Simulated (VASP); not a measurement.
# MgPd (Pm-3m) in VASP: further runs

The runs below take MgPd through single point, with r2SCAN.

Program: VASP 6.6.1. These are calculated values, not measurements. Logs are shortened: lines on timing, memory, paths and dates and some standing lists are left out, and cuts for length are marked.

## (1) The cell of the first run

The structure is cubic, space group Pm-3m (No. 221). The conventional cell has a = 3.022 Å, b = 3.022 Å, c = 3.022 Å, α = 90.00°, β = 90.00°, γ = 90.00°. Within 3.5 Å of Mg (site symmetry m-3m) lie 8 Pd at 2.62 Å and 6 Mg at 3.02 Å. Pd (site symmetry m-3m) has 8 Mg at 2.62 Å and 6 Pd at 3.02 Å within 3.5 Å.

## (2) Single point, r2SCAN (13.80 Å³/atom)

File POSCAR:

```
MgPd
1.0
    3.0217403147      0.0000000000      0.0000000000
    0.0000000000      3.0217403147      0.0000000000
    0.0000000000      0.0000000000      3.0217403147
Mg Pd
1 1
Direct
    0.0000000000      0.0000000000      0.0000000000
    0.5000000000      0.5000000000      0.5000000000
```

File INCAR.step1:

```
PREC = Accurate
ENCUT = 520
ISMEAR = 0
SIGMA = 0.1
LREAL = F
LASPH = T
NELM = 60
NBANDS = 13
GGA = PE
ALGO = Normal
EDIFF = 1E-4
LWAVE = T
LCHARG = F
```

File INCAR.step2:

```
PREC = Accurate
ENCUT = 520
EDIFF = 1E-6
ISMEAR = 0
SIGMA = 0.1
LREAL = F
LASPH = T
NELM = 60
ALGO = Normal
ISIF = 2
LWAVE = F
LCHARG = F
METAGGA = R2SCAN
LMIXTAU = T
NBANDS = 13
ISTART = 1
```

File KPOINTS:

```
regular mesh
0
Gamma
  14 14 14
```

Potentials or basis: VASP PAW PBE potentials, release 64 (Mg, Pd).

Command:

```console
> cat potpaw_PBE.64/Mg/POTCAR potpaw_PBE.64/Pd/POTCAR > POTCAR
> cp INCAR.step1 INCAR
> mpirun -np 1 vasp_std > vasp.out
> cp INCAR.step2 INCAR
> mpirun -np 1 vasp_std > vasp.out
```

OUTCAR:

```text
PREC = Accurate
   ENCUT = 520
   EDIFF = 1E-6
   ISMEAR = 0
   LREAL = F
   LASPH = T
   NELM = 60
   ISIF = 2
   METAGGA = R2SCAN
   ISTART = 1

 ion  position               nearest neighbor table
   1  0.000  0.000  0.000-   2 2.62   2 2.62   2 2.62   2 2.62   2 2.62   2 2.62   2 2.62   2 2.62

   2  0.500  0.500  0.500-   1 2.62   1 2.62   1 2.62   1 2.62   1 2.62   1 2.62   1 2.62   1 2.62

  LATTYP: Found a simple cubic cell.
 ALAT       =     3.0217403147

  Lattice vectors:

 A1 = (   3.0217403147,   0.0000000000,   0.0000000000)
 A2 = (   0.0000000000,   3.0217403147,   0.0000000000)
 A3 = (   0.0000000000,   0.0000000000,   3.0217403147)

Analysis of symmetry for initial positions (statically):
=====================================================================
 Subroutine PRICEL returns:
 Original cell was already a primitive cell.

 Routine SETGRP: Setting up the symmetry group for a
 simple cubic supercell.

 Subroutine GETGRP returns: Found 48 space group operations
 (whereof 48 operations were pure point group operations)
 out of a pool of 48 trial point group operations.

The static configuration has the point symmetry O_h .

Analysis of symmetry for dynamics (positions and initial velocities):
=====================================================================
 Subroutine PRICEL returns:
 Original cell was already a primitive cell.

 Routine SETGRP: Setting up the symmetry group for a
 simple cubic supercell.

 Subroutine GETGRP returns: Found 48 space group operations
 (whereof 48 operations were pure point group operations)
 out of a pool of 48 trial point group operations.

The dynamic configuration has the point symmetry O_h .

 Subroutine INISYM returns: Found 48 space group operations
 (whereof 48 operations are pure point group operations),
 and found     1 'primitive' translations

----------------------------------------------------------------------------------------

                                     Primitive cell

  volume of cell :      27.5913

  direct lattice vectors                    reciprocal lattice vectors
     3.021740315  0.000000000  0.000000000     0.330935122  0.000000000  0.000000000
     0.000000000  3.021740315  0.000000000     0.000000000  0.330935122  0.000000000
     0.000000000  0.000000000  3.021740315     0.000000000  0.000000000  0.330935122

  length of vectors
     3.021740315  3.021740315  3.021740315     0.330935122  0.330935122  0.330935122

  position of ions in fractional coordinates (direct lattice)
     0.000000000  0.000000000  0.000000000
     0.500000000  0.500000000  0.500000000

  ion indices of the primitive-cell ions
   primitive index   ion index
                 1           1
                 2           2

----------------------------------------------------------------------------------------

 KPOINTS: regular mesh

Automatic generation of k-mesh.
 Grid dimensions read from file:
 generate k-points for:   14   14   14

 Generating k-lattice:

  Cartesian coordinates                     Fractional coordinates (reciprocal lattice)
     0.023638223  0.000000000  0.000000000     0.071428571  0.000000000  0.000000000
     0.000000000  0.023638223  0.000000000     0.000000000  0.071428571  0.000000000
     0.000000000  0.000000000  0.023638223     0.000000000  0.000000000  0.071428571

  Length of vectors
     0.023638223  0.023638223  0.023638223

  Shift w.r.t. Gamma in fractional coordinates (k-lattice)
     0.000000000  0.000000000  0.000000000

 Subroutine IBZKPT returns following result:
 ===========================================

 Found    120 irreducible k-points:

 Following reciprocal coordinates:
            Coordinates               Weight
  0.000000  0.000000  0.000000      1.000000
  0.071429  0.000000  0.000000      6.000000
  0.142857  0.000000  0.000000      6.000000
  0.214286  0.000000  0.000000      6.000000
  0.285714  0.000000  0.000000      6.000000
  0.357143  0.000000  0.000000      6.000000
[... 16 lines left out ...]
  0.285714  0.214286  0.000000     24.000000
  0.357143  0.214286  0.000000     24.000000
 [... further k-points ...]
   k-points           NKPTS =    120   k-points in BZ     NKDIM =    120   number of bands    NBANDS=     13
   number of dos      NEDOS =    301   number of ions     NIONS =      2
   total plane-waves  NPLWV =  13824
   dimension x,y,z NGX =    24 NGY =   24 NGZ =   24
   dimension x,y,z NGXF=    48 NGYF=   48 NGZF=   48
   ions per type =               1   1
   NGX,Y,Z   is equivalent  to a cutoff of  13.20, 13.20, 13.20 a.u.
   NGXF,Y,Z  is equivalent  to a cutoff of  26.41, 26.41, 26.41 a.u.
 SYSTEM =  unknown system
   PREC   = accura    normal or accurate (medium, high low for compatibility)
   ISTART =      1    job   : 0-new  1-cont  2-samecut
   ICHARG =      0    charge: 1-file 2-atom 10-const
   ISPIN  =      1    spin polarized calculation?
   LNONCOLLINEAR =      F non collinear calculations
   LSORBIT =      F    spin-orbit coupling
   LASPH  =      T    aspherical Exc in radial PAW
   ENCUT  =  520.0 eV  38.22 Ry    6.18 a.u.   5.62  5.62  5.62*2*pi/ulx,y,z
   NELM   =     60;   NELMIN=  2; NELMDL=  0     # of ELM steps
   EDIFF  = 0.1E-05   stopping-criterion for ELM
   LREAL  =      F    real-space projection
   EDIFFG = 0.1E-04   stopping-criterion for IOM
   NSW    =      0    number of steps for IOM
   IBRION =     -1    ionic relax: 0-MD 1-quasi-New 2-CG
   NFREE  =      0    steps in history (QN), initial steepest desc. (CG)
   ISIF   =      2    stress and relaxation
   ISYM   =      2    0-nonsym 1-usesym 2-fastsym
   POTIM  = 0.5000    time-step for ionic-motion
   TEBEG  =    0.0;   TEEND  =   0.0 temperature during run
   PSTRESS=    0.0 pullay stress
   NELECT =      12.0000    total number of electrons
   NUPDOWN=      -1.0000    fix difference up-down
   EMIN   =  10.00;   EMAX   =-10.00  energy-range for DOS
   EFERMI =   0.00;   METHOD = LEGACY
   ISMEAR =     0;   SIGMA  =   0.10  broadening in eV -4-tet -1-fermi 0-gaus
   EFERMI_NEDOS =   21; number of points for ismear=-14 and -15
   IALGO  =     38    algorithm
   IMIX   =      4    mixing-type and parameters
     AMIX     =   0.40;   BMIX     =  1.00
     AMIX_MAG =   1.60;   BMIX_MAG =  1.00
  volume/ion in A,a.u.               =      13.80        93.10
  Fermi-wavevector in a.u.,A,eV,Ry     =   1.240351  2.343924 20.932180  1.538472
  Thomas-Fermi vector in A             =   2.374796
   LORBIT       =      0    0 simple, 1 ext, 2 COOP (PROOUT), +10 PAW based schemes
   METAGGA = R2SCAN    functional components
   LHFCALC =     F    Hartree Fock is set to
   AEXX    =    0.0000 exact exchange contribution
   IVDW    =     0    specifies the selected vdW correction
   LEPSILON=     F    determine dielectric tensor
   LRPA    =     F    only Hartree local field effects (RPA)
 non-spin polarized calculation
 Gauss-broadening in eV      SIGMA  =   0.10
  energy-cutoff  :      520.00
  volume of cell :       27.59
 maximum number of plane-waves:       768
 NGX is ok and might be reduce to    24
   NGX = 11   NGY = 11   NGZ = 11

 number of electron      11.9999996 magnetization

 Free energy of the ion-electron system (eV)
  ---------------------------------------------------
  ext. energy  EPLUGINS =         0.00000000
  ---------------------------------------------------
  free energy    TOTEN  =       -28.38493743 eV

  energy without entropy =      -28.38331750  energy(sigma->0) =      -28.38412747

 E-fermi :   8.3505     XC(G=0): -12.8159

 val. band max:        8.3118832000   @ k =   0.5000   0.2143   0.2143
 cond. band min:       8.3665738108   @ k =   0.5000   0.3571   0.1429
 fundamental gap:      0.0546906108
 Fermi energy:         8.3504820331

 k-point     1 :       0.0000    0.0000    0.0000
  band No.  band energies     occupation
      1      -0.5585      2.00000
      2       3.2112      2.00000
      3       3.2112      2.00000
      4       5.7823      2.00000
      5       5.7823      2.00000
      6       5.7823      2.00000
      7      16.4579      0.00000
      8      16.4579      0.00000
      9      16.4579      0.00000
     10      19.2098      0.00000
     11      19.2098      0.00000
     12      26.2024      0.00000
     13      29.5921      0.00000

 k-point     2 :       0.0714    0.0000    0.0000
  band No.  band energies     occupation
      1      -0.4597      2.00000
      2       3.2336      2.00000
      3       3.2587      2.00000
      4       5.7269      2.00000
      5       5.7269      2.00000
      6       5.7885      2.00000
      7      15.5778      0.00000
      8      16.5929      0.00000
      9      16.5929      0.00000
     10      19.1100      0.00000
     11      19.9572      0.00000
     12      26.5025      0.00000
     13      29.2436      0.00000

 k-point     3 :       0.1429    0.0000    0.0000
  band No.  band energies     occupation
      1      -0.1698      2.00000
      2       3.2971      2.00000
      3       3.3950      2.00000
      4       5.5766      2.00000
      5       5.5766      2.00000
      6       5.8060      2.00000
      7      14.0039      0.00000
      8      16.9786      0.00000
      9      16.9786      0.00000
     10      18.8315      0.00000
     11      21.1128      0.00000
     12      27.4124      0.00000
     13      28.3761      0.00000
[... 305 lines left out ...]
 k-point    23 :       0.2857    0.2143    0.0000
  band No.  band energies     occupation
      1       1.6152      2.00000
      2       3.6307      2.00000
      3       4.1842      2.00000
      4       4.9112      2.00000
      5       5.2028      2.00000
      6       5.4505      2.00000
      7      11.3188      0.00000
      8      14.2651      0.00000
      9      18.7184      0.00000
     10      19.5501      0.00000
     11      23.4063      0.00000
     12      25.4831      0.00000
     13      26.4676      0.00000

 k-point    24 :       0.3571    0.2143    0.0000
  band No.  band energies     occupation
      1       2.1720      2.00000
      2       3.5802      2.00000
      3       4.2292      2.00000
      4       5.0201      2.00000
      5       5.2498      2.00000
      6       5.4753      2.00000
      7       9.9468      0.00000
      8      14.8682      0.00000
      9      18.0485      0.00000
     10      20.4105      0.00000
     11      22.7657      0.00000
     12      25.3178      0.00000
     13      25.8308      0.00000

 [... further k-points ...]
[... 5 lines left out ...]
  --------------------------------------------------------------------------------------
  -------------------------------------------------------------------------------------
  Total        3.0589519      3.0589519      3.0589519      0.0000000      0.0000000      0.0000000
  in kB      177.6281588    177.6281588    177.6281588      0.0000000      0.0000000      0.0000000
  external PRESSURE =     177.6281588 kB  Pullay stress =       0.0000000 kB

 VOLUME and BASIS-vectors are now :
 -----------------------------------------------------------------------------
  energy-cutoff  :      520.00
  volume of cell :       27.59
      direct lattice vectors                 reciprocal lattice vectors
     3.021740315  0.000000000  0.000000000     0.330935122  0.000000000  0.000000000
     0.000000000  3.021740315  0.000000000     0.000000000  0.330935122  0.000000000
     0.000000000  0.000000000  3.021740315     0.000000000  0.000000000  0.330935122

 POSITION                                       TOTAL-FORCE (eV/Angst)
 -----------------------------------------------------------------------------------
      0.00000      0.00000      0.00000         0.000000      0.000000      0.000000
      1.51087      1.51087      1.51087         0.000000      0.000000      0.000000
 -----------------------------------------------------------------------------------
    total drift:                                0.000000     -0.000000     -0.000000

  FREE ENERGIE OF THE ION-ELECTRON SYSTEM (eV)
  ---------------------------------------------------
  free  energy   TOTEN  =       -28.3849374337 eV

  energy  without entropy=      -28.3833174969  energy(sigma->0) =      -28.38412747
```

Run time: 33 s. Hardware: 1 thread of Intel Xeon 6975P-C (Granite Rapids), shared host; peak memory 0.18 GiB.

What came out:

```yaml
Free_energy: -28.3849 eV
Pressure: 17.8 GPa
Band_gap_on_the_k_mesh: zero (bands 6 and 7 overlap by 4.12 eV)
```

Levels at points of the mesh, in eV from the Fermi level:
```tsv
k point	band 4	band 5	band 6	band 7	band 8	band 9
(0.00, 0.00, 0.00)	-2.57	-2.57	-2.57	8.11	8.11	8.11
(0.50, 0.00, 0.00)	-3.54	-3.54	-2.44	-0.25	8.89	11.62
(0.50, 0.50, 0.00)	-3.42	-1.61	-0.54	-0.54	3.23	6.52
(0.50, 0.50, 0.50)	-1.55	-1.55	3.58	3.58	3.58	8.16
```

Caveat: the cell stands under pressure; the PAW data sets were made with another functional, which shifts forces and pressure a little.

(Part 1 of 2 ends here.)

The gap in the log of VASP goes by the Fermi energy; the results here count the filled bands.